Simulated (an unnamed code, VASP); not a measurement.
# CsCl: VASP beside the unnamed code

Aim: how closely do two programs agree when they are given the same cell, functional and k mesh? The cell is taken from a series of VASP runs on this material, whose earlier steps may have relaxed, scaled or displaced it; both programs get it as it stands.

Program: the unnamed code. Level of theory: plane waves, with VASP 6.6.1 beside it; relaxation of cell and atoms at PBEsol with D3(BJ). Results are calculated unless marked as measured.

### Step 1. The structure

It takes space group Pm-3m (No. 221, cubic). Conventional cell: a = 3.991 Å, b = 3.991 Å, c = 3.991 Å, α = 90.00°, β = 90.00°, γ = 90.00°. Nearest to Cs lie 8 Cl at 3.46 Å. Nearest to Cl lie 8 Cs at 3.46 Å. Farther neighbours and most contacts between anions are not listed.

Structure file:

```cif
data_structure
_symmetry_space_group_name_H-M 'P 1'
_symmetry_Int_Tables_number 1
_cell_length_a 3.9914
_cell_length_b 3.9914
_cell_length_c 3.9914
_cell_angle_alpha 90.000
_cell_angle_beta 90.000
_cell_angle_gamma 90.000
_cell_volume 63.59
loop_
_atom_site_label
_atom_site_type_symbol
_atom_site_fract_x
_atom_site_fract_y
_atom_site_fract_z
_atom_site_occupancy
Cs1 Cs 0.00000 0.00000 0.00000 1
Cl2 Cl 0.50000 0.50000 0.50000 1
```

### Step 2. VASP: relaxation of cell and atoms, PBEsol with D3(BJ)

The relaxed volume is the usual yardstick between codes: its relative difference is about their pressure difference at one cell divided by the bulk modulus.

Lines of VASP's logs that name or quote its potential files are left out.

Contents of INCAR:

```
SYSTEM = CsCl
PREC = Accurate
ENCUT = 450
EDIFF = 1E-06
NELM = 100
ISMEAR = 0
SIGMA = 0.03
LREAL = .FALSE.
ALGO = Normal
GGA = PS
IVDW = 12
NBANDS = 14
LORBIT = 11
LWAVE = .FALSE.
LCHARG = .FALSE.
KPAR = 4
IBRION = 2
NSW = 50
ISIF = 3
EDIFFG = -0.006
```

Contents of POSCAR:

```
CsCl
1.0
    3.9914027101      0.0000000000      0.0000000000
    0.0000000000      3.9914027101      0.0000000000
    0.0000000000      0.0000000000      3.9914027101
Cs Cl
1 1
Direct
    0.0000000000      0.0000000000      0.0000000000
    0.5000000000      0.5000000000      0.5000000000
```

Contents of KPOINTS:

```
Automatic mesh
0
Gamma
6 6 6
0 0 0
```

Potentials, in the order of the species: Cs_sv and Cl (PBE family, release 64).

Run with:

```bash
mpirun -np 4 vasp_std
```

Numbers of over 12 decimals in the logs are rounded to 6 here.

What it wrote:

```text
[banner, memory and clock lines left out]
running    4 mpi-ranks, on    1 nodes
 distrk:  each k-point on    1 cores,    4 groups
 distr:  one band on    1 cores,    1 groups

 POSCAR found type information on POSCAR CsCl
 POSCAR found :  2 types and       2 ions
|                                                                             |
|               ----> ADVICE to this user running VASP <----                  |
|                                                                             |
|     You enforced a specific xc type in the INCAR file but a different       |
|     [... a line on the potential file left out ...]
|     I HOPE YOU KNOW WHAT YOU ARE DOING!                                     |
|                                                                             |

 LDA part: xc-table for (Slater+PW92), standard interpolation
 POSCAR, INCAR and KPOINTS ok, starting setup
 FFT: planning ... GRIDC
 FFT: planning ... GRID_SOFT
 FFT: planning ... GRID
 WAVECAR not read
 entering main loop
       N       E                     dE             d eps       ncg     rms          rms(c)
DAV:   1     0.856577640053E+02    0.85658E+02   -0.65276E+03   560   0.899E+02
DAV:   2    -0.104481153062E+01   -0.86703E+02   -0.80807E+02   812   0.164E+02
DAV:   3    -0.711512293562E+01   -0.60703E+01   -0.60532E+01   770   0.474E+01
DAV:   4    -0.716553279969E+01   -0.50410E-01   -0.50403E-01   614   0.542E+00
DAV:   5    -0.716613002491E+01   -0.59723E-03   -0.59722E-03   746   0.589E-01    0.222E+00
DAV:   6    -0.686823701174E+01    0.29789E+00   -0.33452E-01   668   0.375E+00    0.149E+00
DAV:   7    -0.683078826091E+01    0.37449E-01   -0.12319E-01   686   0.207E+00    0.920E-01
DAV:   8    -0.682953894405E+01    0.12493E-02   -0.13789E-02   644   0.756E-01    0.131E-01
DAV:   9    -0.682928153655E+01    0.25741E-03   -0.14331E-03   686   0.243E-01    0.839E-02
DAV:  10    -0.682936858132E+01   -0.87045E-04   -0.19087E-04   608   0.996E-02    0.162E-02
DAV:  11    -0.682937670949E+01   -0.81282E-05   -0.23048E-05   680   0.336E-02    0.971E-03
DAV:  12    -0.682937561092E+01    0.10986E-05   -0.44397E-06   698   0.140E-02    0.141E-03
DAV:  13    -0.682937566746E+01   -0.56545E-07   -0.25000E-07   304   0.326E-03
   1 F= -.73141782E+01 E0= -.73141782E+01  d E =-.731418E+01
 curvature:   0.00 expect dE= 0.000E+00 dE for cont linesearch  0.000E+00
 trial: gam= 0.00000 g(F)=  0.000E+00 g(S)=  0.888E-06 ort = 0.000E+00 (trialstep = 0.100E+01)
 search vector abs. value=  0.888E-06
 reached required accuracy - stopping structural energy minimisation
```

Hardware: 4 MPI ranks of AMD EPYC 7R43 (Zen 3), shared host.

Parts of OUTCAR (step 2):

```text
ion  position               nearest neighbor table
   1  0.000  0.000  0.000-
   2  0.500  0.500  0.500-

  LATTYP: Found a simple cubic cell.
 ALAT       =     3.9914027101

 Subroutine GETGRP returns: Found 48 space group operations
 (whereof 48 operations were pure point group operations)

The static configuration has the point symmetry O_h .

 Found     20 irreducible k-points:

   k-points           NKPTS =     20   k-points in BZ     NKDIM =     20   number of bands    NBANDS=     14

   dimension x,y,z NGX =    28 NGY =   28 NGZ =   28
   dimension x,y,z NGXF=    56 NGYF=   56 NGZF=   56

   ENCUT  =  450.0 eV  33.07 Ry    5.75 a.u.   6.90  6.90  6.90*2*pi/ulx,y,z

   NELECT =      16.0000    total number of electrons

 k-points in reciprocal lattice and weights: Automatic mesh
   0.00000000  0.00000000  0.00000000       0.005
   0.16666667  0.00000000  0.00000000       0.028
   0.33333333  0.00000000  0.00000000       0.028
   0.50000000  0.00000000  0.00000000       0.014
   0.16666667  0.16666667  0.00000000       0.056
   0.33333333  0.16666667  0.00000000       0.111
   0.50000000  0.16666667  0.00000000       0.056
   0.33333333  0.33333333  0.00000000       0.056
   0.50000000  0.33333333  0.00000000       0.056
[...]
0.50000000  0.50000000  0.33333333       0.028
   0.50000000  0.50000000  0.50000000       0.005

 average (electrostatic) potential at core
       1 -48.3710       2 -92.6994

 E-fermi :   0.3477

 k-point     1 :       0.0000    0.0000    0.0000
  band No.  band energies     occupation
    ...
      4      -5.5327      2.00000
      5      -5.5327      2.00000
      6       0.1451      2.00000
      7       0.1451      2.00000
      8       0.1451      2.00000
      9       5.2685      0.00000
     10       5.2685      0.00000
     11       5.6491      0.00000
     12      10.4705      0.00000
     13      10.4705      0.00000
    ...

 k-point     2 :       0.1667    0.0000    0.0000
  band No.  band energies     occupation
    ...
      4      -5.4821      2.00000
      5      -5.4821      2.00000
      6      -0.2876      2.00000
      7       0.0600      2.00000
      8       0.0600      2.00000
      9       5.4761      0.00000
     10       6.0001      0.00000
     11       6.3937      0.00000
     12      10.2395      0.00000
     13      10.2395      0.00000
    ...

 k-point     3 :       0.3333    0.0000    0.0000
  band No.  band energies     occupation
    ...
      4      -5.3760      2.00000
      5      -5.3760      2.00000
      6      -0.9911      2.00000
      7      -0.1189      2.00000
      8      -0.1189      2.00000
      9       6.0275      0.00000
     10       7.3915      0.00000
     11       8.2196      0.00000
     12      10.0101      0.00000
     13      10.0101      0.00000
    ...

 Edisp (eV)   -0.48480

  Total       0.00350     0.00350     0.00350    -0.00000    -0.00000     0.00000
  in kB       0.08824     0.08824     0.08824    -0.00000    -0.00000     0.00000
  external pressure =        0.09 kB  Pullay stress =        0.00 kB

  energy-cutoff  :      450.00
  volume of cell :       63.59
      direct lattice vectors                 reciprocal lattice vectors
     3.991402710  0.000000000  0.000000000     0.250538488  0.000000000  0.000000000
     0.000000000  3.991402710  0.000000000     0.000000000  0.250538488  0.000000000
     0.000000000  0.000000000  3.991402710     0.000000000  0.000000000  0.250538488

 POSITION                                       TOTAL-FORCE (eV/Angst)
 -----------------------------------------------------------------------------------
      0.00000      0.00000      0.00000         0.000000      0.000000      0.000000
      1.99570      1.99570      1.99570         0.000000      0.000000      0.000000
 -----------------------------------------------------------------------------------
    total drift:                                0.000000      0.000000      0.000000

  FREE ENERGIE OF THE ION-ELECTRON SYSTEM (eV)
  ---------------------------------------------------
  free  energy   TOTEN  =        -7.3141781584 eV

  energy  without entropy=       -7.3141781584  energy(sigma->0) =       -7.31417816

 reached required accuracy - stopping structural energy minimisation

 total charge
# of ion       s       p       d       tot
------------------------------------------
    1        1.850   4.692   0.041   6.583
    2        1.582   3.530   0.000   5.112
--------------------------------------------------
tot          3.432   8.222   0.041  11.695

[... 3 further parts left out ...]
```

The gap is read on the k-mesh alone, so it is an upper bound where the band edges lie off the mesh. The PAW data sets were made with PBE, which is usual practice but a small mismatch for other functionals. The run keeps the 48 symmetry operations of its start, so it cannot find a distortion of lower symmetry.

### Step 3. The unnamed code: relaxation of cell and atoms, PBEsol with D3(BJ)

The unnamed code runs on its default PAW (the set named soft_2) files.

The same cell, functional, mesh and smearing now go to the unnamed code, which takes its cutoff from its data sets.

Contents of input.yaml:

```yaml
crystal:
  lattice:
    - [3.9914027101, 0.0, 0.0]
    - [0.0, 3.9914027101, 0.0]
    - [0.0, 0.0, 3.9914027101]
  atoms:
    - { symbol: Cs, position: [0.0, 0.0, 0.0] }
    - { symbol: Cl, position: [0.5, 0.5, 0.5] }
hamiltonian:
  xc: pbesol
  pseudopotentials: { kind: paw }
  dispersion: d3bj
kpoints:
  mp_grid: { grid: [6, 6, 6] }
scf:
  occupations: { method: gaussian, width: 0.03 }
relax:
  f_tol: 0.01
  max_steps: 60
  cell: { stress_tol: 0.05 }
output:
  forces: true
  stress: true
  write_density: true
  write_potential: true
  elf: true
  volumetric_format: npy
```

Run with:

```bash
dft run input.yaml --threads 4 --pin off --max-ram 9216MiB --backend cpu --events-out ev --progress --plain --runs-dir out
```

What it wrote:

```text
Engine: dft, aarch64-unknown-linux-gnu
Pseudopotentials: kind: paw
Pseudopotential: Cs, paw, valence charge 9, recommended cutoff 420 eV (normal), Cs.paw
Pseudopotential: Cl, paw, valence charge 7, recommended cutoff 420 eV (normal), Cl.paw
Functional definition: PBEsol
  exchange = pbesol_x
  correlation = pbesol_c
Crystal: 2 atoms, lattice volume = 63.588 Å³
Basis set: ecut = 420 eV, 1237 PW (Γ), exchange–correlation on 54×54×54 points (8 copies of the dense FFT grid, shifted against one another)
Bands: 12, of which v1, the nominal top of the filled ones, is band 8 counted from 1 (7 counted from 0)
Symmetry: 48 space group operations
Space group: Pm-3m (ITA 221), of the structure as read, at distance tolerance 4.0e-5 Å
k-points: 20 of 216
Non-local potential: Cs, projectors of the file, l = 0: 3, l = 1: 2, l = 2: 2, l = 3: 2
Non-local potential: Cl, projectors of the file, l = 0: 2, l = 1: 2, l = 2: 2
PAW form: soft (Blöchl's): semilocal exchange-correlation on the pseudo side does not see the compensation charge
PAW frozen core: Cs, regenerated for the run's functional, and the local potential with it (the file was generated under x = pbe(κ = 0.804, μ = 0.219515), c = pbe(β = 0.066725))
PAW frozen core: Cl, regenerated for the run's functional, and the local potential with it (the file was generated under x = pbe(κ = 0.804, μ = 0.219515), c = pbe(β = 0.066725))
PAW one-centre angular grid: Cs, 194 points (default); XC on 64 Gauss nodes
PAW one-centre angular grid: Cl, 110 points (default); XC on 64 Gauss nodes
Initial density: superposition of atomic densities (neutral atoms: chi_scale 0, normalization atom), corrected by the library's trained network
Initial wavefunctions: pseudopotential atomic-orbital guess
Functional: x = pbesol(κ = 0.804, μ = 0.123457), c = pbesol(β = 0.046)
SCF iter   1: F=—  HF=-6650.996876 eV  |F-HF|=—  |Δ(HF+E_count)|=         —  Δρ=3.55e-3  dr2=1.28e-2  ethr=1.77e-3  ⟨swp⟩=7.3  Hψ=1634  notcnv=0
preconditioner: auto → none  [insulator: Δε(μ)=5.027 eV  Ē_g=12.215 eV  σ=0.030 eV  W_gap=1.00  n_scr=6 (ndim 8)  ℏωp=17.4 eV  f_vac=0.000  D(μ)=0.00/eV (n_scr^D=0)  ε∞_Penn≈3.0]
SCF iter   2: F=—  HF=-6650.993423 eV  |F-HF|=—  |Δ(HF+E_count)|=   3.45e-3  Δρ=1.16e-3  dr2=6.35e-4  ethr=7.99e-5  ⟨swp⟩=2.2  Hψ=608  notcnv=0
SCF iter   3: F=—  HF=-6650.993399 eV  |F-HF|=—  |Δ(HF+E_count)|=   2.38e-5  Δρ=5.30e-4  dr2=1.32e-4  ethr=3.97e-6  ⟨swp⟩=2.3  Hψ=396  notcnv=0
SCF iter   4: F=—  HF=-6650.993444 eV  |F-HF|=—  |Δ(HF+E_count)|=   4.48e-5  Δρ=1.78e-4  dr2=1.53e-5  ethr=8.26e-7  ⟨swp⟩=1.4  Hψ=295  notcnv=0
SCF iter   5: F=—  HF=-6650.993450 eV  |F-HF|=—  |Δ(HF+E_count)|=   6.20e-6  Δρ=2.95e-5  dr2=3.35e-7  ethr=9.56e-8  ⟨swp⟩=2.0  Hψ=361  notcnv=0
SCF iter   6: F=-6650.993450 eV  HF=-6650.993450 eV  |F-HF|=1.69e-9  |Δ(HF+E_count)|=   1.67e-7  Δρ=3.64e-6  dr2=5.93e-9  ethr=6.25e-10  ⟨swp⟩=7.5  Hψ=1279  notcnv=0
SCF 1 converged in 6 iterations: F = -6650.993450 eV  dr2 = 5.93e-9
  greatest PAW one-centre occupation: 0.926 electrons in one spin orbital (limit 2), on the Cs atom at site 0 (counted from 0), in its partial waves of l = 0
relax step   1: F+E_penalty+E_count = -6650.99345002 eV  Δ(F+E_penalty+E_count) = +0.000e0 eV  max|allowed force component| = 3.353e-30 eV/Å  Δτ_max = 0.0000 Å  P = -0.057 GPa  Ω = 63.588 Å³  (6 SCF iters, dr2 threshold 1.00e-7 eV, accepted)
[...]
relax step   2: F+E_penalty+E_count = -6650.99347368 eV  Δ(F+E_penalty+E_count) = -2.366e-5 eV  max|allowed force component| = 2.038e-30 eV/Å  Δτ_max = 0.0000 Å  P = -0.026 GPa  Ω = 63.499 Å³  energy of the carried Pulay correction = +4.511e-7 eV  (4 SCF iters, dr2 threshold 8.13e-9 eV, accepted)
[...]
relax step   3: F+E_penalty+E_count = -6650.99347268 eV  Δ(F+E_penalty+E_count) = +9.958e-7 eV  max|allowed force component| = 1.972e-30 eV/Å  Δτ_max = 0.0000 Å  P = -0.026 GPa  Ω = 63.499 Å³  stress off target by 2.60e-2 GPa  SCF on the basis re-selected at this cell (its energy is not comparable with the rows above)  (5 SCF iters)
basis re-selected at this cell: Δ(F+E_penalty+E_count) = +9.958e-7 eV, ΔP = +0.000 GPa vs the last step (what re-selecting the basis moved, of the pressure what is left beyond the Pulay correction that the steps carried, after the strain that the cell walked since its last selection, with what the two solves' SCF thresholds leave and, on support functions, any second-order correction that the steps lacked; it is no m [...]
SCF converged after 5 iterations
Free energy (F): -6650.993473 eV
Harris-Foulkes:  -6650.993473 eV  (|F-HF|=9.09e-13)
Internal energy: -6650.993473 eV  (E = F + TS)
E sigma→0 (E₀):  -6650.993473 eV
Fermi energy:    6.390845 eV
--- Per-component energies (eV) ---
  E_band       = -41.083161
  E_kinetic    = 305.140392
  E_local      = -387.187777  (includes V_loc(G=0)·N_el)
  E_nonlocal   = 60.158165
  E_hartree    = 124.741275
  E_xc         = -280.232810
  E_vxc        = -249.623647  (∫ρ·V_xc dr)
  E_paw        = -5625.344095  (= ΣΔE_a)
  E_vpaw       = -19.052899  (= ΣTr[D̂ρ^β])
  E_aug_tail   = 0.000092  (compensation charges beyond the density's cutoff)
  E_ewald      = -848.005593
  E_disp       = -0.485714  (pairwise vdW)
  E_core_change = 0.222592  (= ΣΔE_core)
  E_smearing   = -0.000000  (= −TS)
  E_closure    = -0.000000  (closes the sum)
  Σ components = -6650.993473   (vs F -6650.993473, Δ=0.00e0)
--- Forces (eV/Å), atoms counted from 1 ---
  atom   1  Cs     0.00000000    -0.00000000     0.00000000
  atom   2  Cl     0.00000000    -0.00000000    -0.00000000
  max |Σ_I F_I| component: 4.73e-30 eV/Å
--- Stress (GPa, compression-positive) ---
       -0.026013      -0.000000      -0.000000
       -0.000000      -0.026013       0.000000
       -0.000000       0.000000      -0.026013
  P = ⅓ Tr σ = -0.0260 GPa (-0.260 kbar)
--- Band table (eV; the first three rows and the last of 20) ---
  k-point 0: bands = [... 4 lower, -1.8324, 3.8225, 3.8225, 3.8225, 8.9591, 8.9591, 9.3485, 14.1416]
  k-point 1: bands = [... 4 lower, -1.7814, 3.3915, 3.7387, 3.7387, 9.1633, 9.6795, 10.0922, 13.8809]
  k-point 2: bands = [... 4 lower, -1.6743, 2.6904, 3.5623, 3.5623, 9.7124, 11.0740, 11.9025, 13.4242]
  k-point 19: bands = [... 4 lower, -2.5073, 2.4129, 2.4129, 2.4129, 12.6856, 12.6856, 12.6856, 14.6629]
--- Relaxed structure (2 steps of the walk, 2 accepted, 1 SCFs on fresh bases) ---
  F+E_penalty+E_count = -6650.99347268 eV   max|allowed force component| = 1.972e-30 eV/Å   (the final SCF, on the basis selected at the relaxed cell)
  cell:  # Å, volume = 63.4987 Å³
    - [3.989530, 0, 0]
    - [0, 3.989530, 0.0]
    - [0, 0.0, 3.989530]
  atoms:
    - { symbol: Cs, position: [0, 0, 0] }
    - { symbol: Cl, position: [0.500000, 0.500000, 0.500000] }
```

Run time: 2.2 s. Hardware: 4 threads of Arm Neoverse N1, shared host; peak memory 0.32 GiB.

### Step 4. Side by side

Known differences besides the potentials themselves: both relaxations stop at a tolerance, which leaves soft axes loose, and VASP keeps its plane-wave basis; the cutoff is 420 eV in the unnamed code and 450 eV in VASP; the unnamed code makes its cores anew for this functional, VASP keeps those of its PBE data sets; VASP leaves aspherical gradient terms in its spheres out (LASPH is not set), the unnamed code keeps them; the unnamed code adds a Pulay correction to the stress that steers its cell, VASP none. Total energies have different zeros and are not compared.

The two programs side by side:

```
                                         quantity  unnamed  VASP  difference
                                      volume (Å³)   63.50  63.59     -0.14 %
edge a after relaxation, in the typed setting (Å)   3.990  3.991     -0.05 %
```

The walks stopped with -0.03 GPa left in the unnamed code and 0.01 GPa in VASP; each walk ends within a tolerance, so the volume difference is uncertain by about these residues over the bulk modulus, most in soft cells.

### Step 5. Summary of results

```json
{
  "difference in volume (relaxation of cell and atoms, PBEsol with D3(BJ))": "-0.14 %"
}
```

In words: The difference in volume is -0.14 % (relaxation of cell and atoms, PBEsol with D3(BJ)), within the 1.2 % picked in this series as the mark of a large difference, as far as the stopping tolerances let one tell. 1 further run of this series is not shown here. How closely two codes agree says nothing of how well the functional describes the real material.

[Lines on the potential files, build, host, timing and source positions are cut from VASP's logs without a mark.]

[Logs are printed without paths, hosts, clocks, repeated set-up lines and the standing remarks that a program may print on its own settings, such as how far it seeks lower states.]

[Hosts, paths, dates, database ids (printed as entryN), source tags and the programs' standing remarks are cut or masked in the printed files.]
